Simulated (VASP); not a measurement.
Mo5Os2 (a cell with a defect), 7 atoms in the cell. The cell holds a defect, 7 atoms: a = 4.924 Å, b = 4.924 Å, c = 4.924 Å, α = 90.00°, β = 90.00°, γ = 90.00°. 

```yaml
Program: VASP 6.6.1
Task: single point
Functional: PBE
Potentials_or_basis: VASP PAW PBE potentials, release 64 (Os, Mo_sv)
Cutoff: 520 eV
k_mesh: 3 × 3 × 3
Occupations: methfessel-paxton, width 0.15 eV
Spin: no spin polarisation
Dipole_correction: no
Further_INCAR_settings: ALGO = Normal; EDIFF = 1e-07; NBANDS = 52
```

Potentials or basis: VASP PAW PBE potentials, release 64 (Os, Mo_sv).

Command:

```console
$ cat potpaw_PBE.64/Os/POTCAR potpaw_PBE.64/Mo_sv/POTCAR > POTCAR
$ mpirun -np 1 vasp_std > vasp.out
```

Hardware: 1 thread of Intel(R) Xeon(R) Platinum 8488C (Sapphire Rapids), with other jobs on the host.

**Question.** How long does it take, and how much memory?

**Answer.** Wall time 110 s on 1 thread of Intel(R) Xeon(R) Platinum 8488C (Sapphire Rapids), with other jobs on the host, peak memory 0.26 GiB. Counts: scf iterations 18, k points 14.
